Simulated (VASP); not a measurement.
## Which magnetic order does ZrMnP take?

Is ZrMnP a ferromagnet or an antiferromagnet at this level? The start is a computed cell from the Materials Project.

Main program and level: VASP 6.6.1; PBE, spin-polarised, from parallel moments; plane waves and PAW (Zr_sv, Mn_pv, P), in the first sound run; inputs show where later runs differ.

**1. The starting structure**

The structure is orthorhombic, space group Pnma (No. 62). Conventional cell: a = 6.448 Å, b = 3.631 Å, c = 7.588 Å, α = 90.00°, β = 90.00°, γ = 90.00°. Nearest to Zr lie 5 P at 2.67 to 2.75 Å and 5 Mn at 2.91 to 2.99 Å. Nearest to Mn lie 4 P at 2.40 to 2.51 Å and 2 Mn at 2.67 Å and 5 Zr at 2.91 to 2.99 Å. P has 4 Mn at 2.40 to 2.51 Å and 5 Zr at 2.67 to 2.75 Å nearest. Farther neighbours are not listed.

Structure file:

```xyz
12
Lattice="6.4484 0.0000 0.0000 0.0000 3.6314 0.0000 0.0000 0.0000 7.5877" Properties=species:S:1:pos:R:3 pbc="T T T"
Zr    0.2128    0.9079    2.4576
Zr    3.4370    0.9079    1.3363
Zr    3.0114    2.7236    6.2514
Zr    6.2357    2.7236    5.1302
Mn    5.5793    2.7236    0.4545
Mn    4.0934    0.9079    4.2484
Mn    2.3550    2.7236    3.3393
Mn    0.8692    0.9079    7.1332
P     4.9340    0.9079    6.6184
P     1.7098    0.9079    4.7632
P     1.5144    2.7236    0.9693
P     4.7387    2.7236    2.8245
```

**2. Magnetic order, 12 atoms, start order ferro**

Each run starts from other signs of the moments at the same geometry and cutoff; gentle mixing helps it keep them. Any wave vector in a name is a fraction of the reciprocal vectors of the first cell as typed.

The input, INCAR:

```
SYSTEM = ZrMnP
PREC = Normal
ENCUT = 350
EDIFF = 1E-06
NELM = 150
ISMEAR = -1
SIGMA = 0.1
LREAL = .FALSE.
ALGO = Normal
GGA = PE
NBANDS = 76
ISPIN = 2
MAGMOM = 0 0 0 0 3.5 3.5 3.5 3.5 0 0 0 0
LASPH = .TRUE.
LMAXMIX = 4
LORBIT = 11
LWAVE = .FALSE.
LCHARG = .TRUE.
KPAR = 4
AMIX = 0.2
BMIX = 1E-04
AMIX_MAG = 0.8
BMIX_MAG = 1E-04
```

The input, POSCAR:

```
ZrMnP
1.0
    6.4484385102      0.0000000000      0.0000000000
    0.0000000000      3.6314312100      0.0000000000
    0.0000000000      0.0000000000      7.5877317903
Zr Mn P
4 4 4
Direct
    0.0329961200      0.2500000000      0.3238858900
    0.5329961200      0.2500000000      0.1761141100
    0.4670038800      0.7500000000      0.8238858900
    0.9670038800      0.7500000000      0.6761141100
    0.8652108400      0.7500000000      0.0599014500
    0.6347891600      0.2500000000      0.5599014500
    0.3652108400      0.7500000000      0.4400985500
    0.1347891600      0.2500000000      0.9400985500
    0.7651463200      0.2500000000      0.8722521600
    0.2651463100      0.2500000000      0.6277478400
    0.2348536800      0.7500000000      0.1277478400
    0.7348536800      0.7500000000      0.3722521600
```

The input, KPOINTS:

```
Automatic mesh
0
Gamma
6 10 6
0 0 0
```

PAW data sets: Zr_sv, Mn_pv and P (PBE family, release 64).

The run is started by

```
$ mpirun -np 4 vasp_std
```

Log:

```text
[banner, memory and clock lines left out]
running    4 mpi-ranks, on    1 nodes
 distrk:  each k-point on    1 cores,    4 groups
 distr:  one band on    1 cores,    1 groups

 POSCAR found type information on POSCAR ZrMnP
 POSCAR found :  3 types and      12 ions
 LDA part: xc-table for (Slater+PW92), standard interpolation
 POSCAR, INCAR and KPOINTS ok, starting setup
 FFT: planning ... GRIDC
 FFT: planning ... GRID_SOFT
 FFT: planning ... GRID
 WAVECAR not read
 entering main loop
       N       E                     dE             d eps       ncg     rms          rms(c)
DAV:   1     0.126799460003E+04    0.12680E+04   -0.50654E+04 30888   0.135E+03
DAV:   2     0.209647289126E+02   -0.12470E+04   -0.11988E+04 29388   0.450E+02
DAV:   3    -0.102978400499E+03   -0.12394E+03   -0.11861E+03 40284   0.136E+02
DAV:   4    -0.112078601043E+03   -0.91002E+01   -0.90044E+01 43656   0.294E+01
DAV:   5    -0.112629111742E+03   -0.55051E+00   -0.54975E+00 44640   0.677E+00    0.484E+01
DAV:   6    -0.110520832226E+03    0.21083E+01   -0.65494E+01 38520   0.402E+01    0.313E+01
DAV:   7    -0.105931089411E+03    0.45897E+01   -0.33115E+01 38352   0.313E+01    0.254E+01
DAV:   8    -0.104441521232E+03    0.14896E+01   -0.88327E+00 40224   0.134E+01    0.779E+00
DAV:   9    -0.104413494901E+03    0.28026E-01   -0.84125E-01 40728   0.393E+00    0.428E+00
DAV:  10    -0.104393254353E+03    0.20241E-01   -0.30494E-01 39252   0.230E+00    0.113E+00
DAV:  11    -0.104391445992E+03    0.18084E-02   -0.18025E-02 40756   0.740E-01    0.737E-01
DAV:  12    -0.104390302502E+03    0.11435E-02   -0.11506E-02 36308   0.568E-01    0.392E-01
DAV:  13    -0.104390185969E+03    0.11653E-03   -0.25603E-03 40680   0.213E-01    0.130E-01
DAV:  14    -0.104390232249E+03   -0.46280E-04   -0.36215E-04 37896   0.992E-02    0.540E-02
DAV:  15    -0.104390202658E+03    0.29591E-04   -0.13060E-04 36472   0.416E-02    0.251E-02
DAV:  16    -0.104390203110E+03   -0.45246E-06   -0.20633E-05 34456   0.187E-02    0.131E-02
DAV:  17    -0.104390202917E+03    0.19275E-06   -0.52365E-06 26856   0.135E-02
   1 F= -.10439020E+03 E0= -.10430723E+03  d E =-.165938E+00  mag=     7.7795
```

Run time: 5 min. Hardware: 4 MPI ranks of Intel Xeon Platinum 8259CL at 2.50GHz (Skylake/Cascade Lake), shared host; peak memory 3.5 GiB; 19 min of CPU time.

Lines that name or quote the potential files are left out of all logs, and their timing lines are given in words.

OUTCAR, selected parts (step 2):

```text
ion  position               nearest neighbor table
   1  0.033  0.250  0.324-  12 2.67  12 2.67  11 2.68  11 2.68  10 2.75   5 2.91   5 2.91   7 2.94
                             7 2.94   8 2.99   6 3.13   4 3.26   4 3.26   2 3.41   2 3.41
   2  0.533  0.250  0.176-  11 2.67  11 2.67  12 2.68  12 2.68   9 2.75   7 2.91   7 2.91   5 2.94
                             5 2.94   6 2.99   8 3.13   3 3.26   3 3.26   1 3.41   1 3.41
   3  0.467  0.750  0.824-   9 2.67   9 2.67  10 2.68  10 2.68  11 2.75   6 2.91   6 2.91   8 2.94
                             8 2.94   7 2.99   5 3.13   2 3.26   2 3.26   4 3.41   4 3.41
   4  0.967  0.750  0.676-  10 2.67  10 2.67   9 2.68   9 2.68  12 2.75   8 2.91   8 2.91   6 2.94
                             6 2.94   5 2.99   7 3.13   1 3.26   1 3.26   3 3.41   3 3.41
   5  0.865  0.750  0.060-   9 2.40   9 2.40  11 2.44  12 2.51   8 2.67   8 2.67   1 2.91   1 2.91
                             2 2.94   2 2.94   4 2.99   3 3.13
   6  0.635  0.250  0.560-  12 2.40  12 2.40  10 2.44   9 2.51   7 2.67   7 2.67   3 2.91   3 2.91
                             4 2.94   4 2.94   2 2.99   1 3.13
   7  0.365  0.750  0.440-  10 2.40  10 2.40  12 2.44  11 2.51   6 2.67   6 2.67   2 2.91   2 2.91
                             1 2.94   1 2.94   3 2.99   4 3.13
   8  0.135  0.250  0.940-  11 2.40  11 2.40   9 2.44  10 2.51   5 2.67   5 2.67   4 2.91   4 2.91
                             3 2.94   3 2.94   1 2.99   2 3.13
   9  0.765  0.250  0.872-   5 2.40   5 2.40   8 2.44   6 2.51   3 2.67   3 2.67   4 2.68   4 2.68
                             2 2.75
  10  0.265  0.250  0.628-   7 2.40   7 2.40   6 2.44   8 2.51   4 2.67   4 2.67   3 2.68   3 2.68
                             1 2.75
  11  0.235  0.750  0.128-   8 2.40   8 2.40   5 2.44   7 2.51   2 2.67   2 2.67   1 2.68   1 2.68
                             3 2.75
  12  0.735  0.750  0.372-   6 2.40   6 2.40   7 2.44   5 2.51   1 2.67   1 2.67   2 2.68   2 2.68
                             4 2.75

  LATTYP: Found a simple orthorhombic cell.
 ALAT       =     3.6314312100
 B/A-ratio  =     1.7757292201
 C/A-ratio  =     2.0894604225

 Subroutine GETGRP returns: Found  8 space group operations
 (whereof  2 operations were pure point group operations)

The static configuration has the point symmetry S_2 .
 The point group associated with its full space group is D_2h.

 Found     96 irreducible k-points:

   k-points           NKPTS =     96   k-points in BZ     NKDIM =     96   number of bands    NBANDS=     76

   dimension x,y,z NGX =    30 NGY =   18 NGZ =   36
   dimension x,y,z NGXF=    60 NGYF=   36 NGZF=   72

   ENCUT  =  350.0 eV  25.72 Ry    5.07 a.u.   9.84  5.54 11.57*2*pi/ulx,y,z

   NELECT =     120.0000    total number of electrons

 k-points in reciprocal lattice and weights: Automatic mesh
   0.00000000  0.00000000  0.00000000       0.003
   0.16666667  0.00000000  0.00000000       0.006
   0.33333333  0.00000000  0.00000000       0.006
   0.50000000  0.00000000  0.00000000       0.003
   0.00000000  0.10000000  0.00000000       0.006
   0.16666667  0.10000000  0.00000000       0.011
   0.33333333  0.10000000  0.00000000       0.011
   0.50000000  0.10000000  0.00000000       0.006
   0.00000000  0.20000000  0.00000000       0.006
[...]
0.33333333  0.50000000  0.50000000       0.006
   0.50000000  0.50000000  0.50000000       0.003

 average (electrostatic) potential at core
       1 -72.8094       2 -72.8094       3 -72.8094       4 -72.8094       5 -63.8191
       6 -63.8191       7 -63.8191       8 -63.8191       9 -78.3138      10 -78.3138
      11 -78.3138      12 -78.3138

 E-fermi :  10.7215

 spin component 1
 k-point     1 :       0.0000    0.0000    0.0000
  band No.  band energies     occupation
    ...
     59       9.8463      0.99984
     60       9.9629      0.99949
     61      10.1342      0.99719
     62      10.2319      0.99258
     63      10.3243      0.98152
     64      10.8726      0.18084
     65      11.3446      0.00196
     66      11.5815      0.00018
     67      11.6150      0.00013
     68      11.6296      0.00011
    ...

 k-point     2 :       0.1667    0.0000    0.0000
  band No.  band energies     occupation
    ...
     60       9.9070      0.99971
     61       9.9726      0.99944
     62      10.2499      0.99113
     63      10.3676      0.97178
     64      10.6371      0.69925
     65      11.3114      0.00273
     66      11.3679      0.00156
     67      11.5203      0.00034
     68      11.7263      0.00004
     69      11.7452      0.00004
    ...

 k-point     3 :       0.3333    0.0000    0.0000
  band No.  band energies     occupation
    ...
     60       9.8760      0.99979
     61       9.9605      0.99950
     62      10.1080      0.99784
     63      10.4904      0.90977
     64      10.6370      0.69942
     65      10.9071      0.13516
     66      11.1969      0.00854
     67      11.3973      0.00116
     68      11.4851      0.00048
     69      12.2487      0.00000
    ...

 k-point     4 :       0.5000    0.0000    0.0000
  band No.  band energies     occupation
    ...
     60       9.8132      0.99989
     61      10.0340      0.99897
     62      10.0340      0.99897
     63      10.5916      0.78564
     64      10.5916      0.78564
     65      11.0431      0.03859
     66      11.0431      0.03859
     67      11.1968      0.00855
     68      11.1968      0.00855
     69      12.5475      0.00000
    ...

 k-point     5 :       0.0000    0.1000    0.0000
  band No.  band energies     occupation
    ...
     59       9.9056      0.99971
     60      10.0596      0.99867
     61      10.0800      0.99837
     62      10.1070      0.99786
     63      10.2362      0.99225
     64      10.7365      0.46250
     65      11.3825      0.00134
     66      11.4349      0.00080
     67      11.6259      0.00012
     68      11.6723      0.00007
    ...

 k-point     6 :       0.1667    0.1000    0.0000
  band No.  band energies     occupation
    ...
     60       9.9464      0.99957
     61      10.0363      0.99894
     62      10.1897      0.99512
     63      10.2324      0.99254
     64      10.6782      0.60651
     65      11.3084      0.00282
     66      11.3792      0.00139
     67      11.4987      0.00042
     68      11.6858      0.00006
     69      11.8202      0.00002
    ...

  Total       -1.8347303     -1.7467768     -3.8495089      0.0000000      0.0000000      0.0000000
  in kB      -16.5439210    -15.7508374    -34.7113536      0.0000000      0.0000000      0.0000000
  external PRESSURE =     -22.3353706 kB  Pullay stress =       0.0000000 kB

  energy-cutoff  :      350.00
  volume of cell :      177.68
      direct lattice vectors                 reciprocal lattice vectors
     6.448438510  0.000000000  0.000000000     0.155076302  0.000000000  0.000000000
     0.000000000  3.631431210  0.000000000     0.000000000  0.275373521  0.000000000
     0.000000000  0.000000000  7.587731790     0.000000000  0.000000000  0.131791691

 POSITION                                       TOTAL-FORCE (eV/Angst)
 -----------------------------------------------------------------------------------
      0.21277      0.90786      2.45756         0.000330      0.000000      0.037993
      3.43699      0.90786      1.33631         0.000330     -0.000000     -0.037993
      3.01145      2.72357      6.25143        -0.000330     -0.000000      0.037993
      6.23567      2.72357      5.13017        -0.000330     -0.000000     -0.037993
      5.57926      2.72357      0.45452         0.026092      0.000000     -0.086621
      4.09340      0.90786      4.24838        -0.026092     -0.000000     -0.086621
      2.35504      2.72357      3.33935         0.026092      0.000000      0.086621
      0.86918      0.90786      7.13322        -0.026092      0.000000      0.086621
      4.93400      0.90786      6.61842         0.179953     -0.000000      0.118287
      1.70978      0.90786      4.76318         0.179953     -0.000000     -0.118287
      1.51444      2.72357      0.96932        -0.179953      0.000000     -0.118287
      4.73866      2.72357      2.82455        -0.179953     -0.000000      0.118287
 -----------------------------------------------------------------------------------
    total drift:                                0.000005      0.000000      0.000005

  FREE ENERGIE OF THE ION-ELECTRON SYSTEM (eV)
  ---------------------------------------------------
  free  energy   TOTEN  =      -104.3902029173 eV

  energy  without entropy=     -104.2242654105  energy(sigma->0) =     -104.30723416

 total charge
# of ion       s       p       d       tot
------------------------------------------
    1        2.161   6.002   1.713   9.876
    2        2.161   6.002   1.713   9.876
    3        2.161   6.002   1.713   9.876
    4        2.161   6.002   1.713   9.876
    5        0.304   6.317   5.176  11.797
    6        0.304   6.317   5.176  11.797
    7        0.304   6.317   5.176  11.797
    8        0.304   6.317   5.176  11.797
    9        0.993   1.515   0.000   2.508
   10        0.993   1.515   0.000   2.508
   11        0.993   1.515   0.000   2.508
   12        0.993   1.515   0.000   2.508
--------------------------------------------------
tot         13.831  55.333  27.559  96.723

 magnetization (x)
# of ion       s       p       d       tot
------------------------------------------
    1       -0.007  -0.003  -0.093  -0.102
    2       -0.007  -0.003  -0.093  -0.102
    3       -0.007  -0.003  -0.093  -0.102
    4       -0.007  -0.003  -0.093  -0.102
    5        0.011   0.019   2.036   2.066
    6        0.011   0.019   2.036   2.066
    7        0.011   0.019   2.036   2.066
    8        0.011   0.019   2.036   2.066
    9       -0.002  -0.022   0.000  -0.024
   10       -0.002  -0.022   0.000  -0.024
   11       -0.002  -0.022   0.000  -0.024
   12       -0.002  -0.022   0.000  -0.024
--------------------------------------------------
tot          0.008  -0.019   7.771   7.760

[... 6 further parts left out ...]
```

The magnetic state follows from one typed start and may not be the lowest.

Numbers from this step:

- electronic cycles: 17
- electrons: 120
- free energy (TOTEN): -104.3902 eV
- energy at zero smearing: -104.3072 eV
- Fermi energy: 10.72 eV
- moment of the cell, from the last line of the log: 7.779 μB
- metallic: yes

Spin moment in the PAW sphere by atom:

```
atom  spin moment in the PAW sphere (μB)
 Zr1                               -0.10
 Zr2                               -0.10
 Zr3                               -0.10
 Zr4                               -0.10
 Mn5                                2.07
 Mn6                                2.07
 Mn7                                2.07
 Mn8                                2.07
  P9                               -0.02
 P10                               -0.02
 P11                               -0.02
 P12                               -0.02
```

Force by atom:

```
atom  x (eV/Å)  y (eV/Å)  z (eV/Å)   size
 Zr1     0.000     0.000     0.038  0.038
 Zr2     0.000     0.000    -0.038  0.038
 Zr3     0.000     0.000     0.038  0.038
 Zr4     0.000     0.000    -0.038  0.038
 Mn5     0.026     0.000    -0.087  0.090
 Mn6    -0.026     0.000    -0.087  0.090
 Mn7     0.026     0.000     0.087  0.090
 Mn8    -0.026     0.000     0.087  0.090
  P9     0.180     0.000     0.118  0.215
 P10     0.180     0.000    -0.118  0.215
 P11    -0.180     0.000    -0.118  0.215
 P12    -0.180     0.000     0.118  0.215
```

Spin density in the ac plane at fractional y = 0.250, with atoms of Zr and Mn and P within 0.2 Å of it.

Ten even steps from '0' (0.0 e/Å³) to '9' (2.6 e/Å³), each cell a mean:
```
159720000000000000
159720000000000000
013200000000000000
000000000000000000
000000000000000000
000000000000000000
000000000000000000
000000000013300000
000000000159720000
000000000149720000
000000000013100000
000000000000000000
000000000000000000
000000000000000000
000000000000000000
000000000000000000
000000000000000000
000000000000000000
000000000000000000
000000000000000000
013200000000000000
```
Columns run along a (6.4 Å), rows up along c (7.6 Å). Atoms in or near the plane, at fractional coordinates: Zr at (0.03, 0.32), Zr at (0.53, 0.18), Mn at (0.63, 0.56), Mn at (0.13, 0.94), P at (0.77, 0.87), P at (0.27, 0.63).

Valence density in the ac plane at fractional y = 0.250, with atoms of Zr and Mn and P within 0.2 Å of it. It is the smooth field of the valence electrons, not physical close to the nuclei.

Ten steps, logarithmic in the rise over the least value, from '0' (0 e/Å³) to '9' (14 e/Å³), each cell a mean:
```
489962211223333332
489962211223322333
367742211223300333
233322211123333332
222333222222333322
223333322222333222
123333332234322211
223310333368742211
223332333589963211
223333332589963211
222233222367642222
443222222233322223
765321111222222235
776421112222222247
776421123443211246
665321235665321235
443211247776321123
222222247776321112
222222235665321111
233322223443222222
367742222222233222
```
Columns run along a (6.4 Å), rows up along c (7.6 Å). Atoms in or near the plane, at fractional coordinates: Zr at (0.03, 0.32), Zr at (0.53, 0.18), Mn at (0.63, 0.56), Mn at (0.13, 0.94), P at (0.77, 0.87), P at (0.27, 0.63).

The largest moment at the end is 2.07 μB, and the moments of the cell sum to 7.78 μB.

(Part 1 of 3 ends here.)

[Lines on the potential files, build, host, timing and source positions are cut from VASP's logs without a mark.]

[Logs are printed without paths, hosts, clocks, repeated set-up lines and the standing remarks that a program may print on its own settings, such as how far it seeks lower states.]

[Hosts, paths, dates, database ids (printed as entryN), source tags and the programs' standing remarks are cut or masked in the printed files.]

[Runs that stopped without an error message from VASP are left out.]

[In band tables of VASP the shares of atoms and orbitals are scaled to a sum of 1 inside the atoms' spheres.]
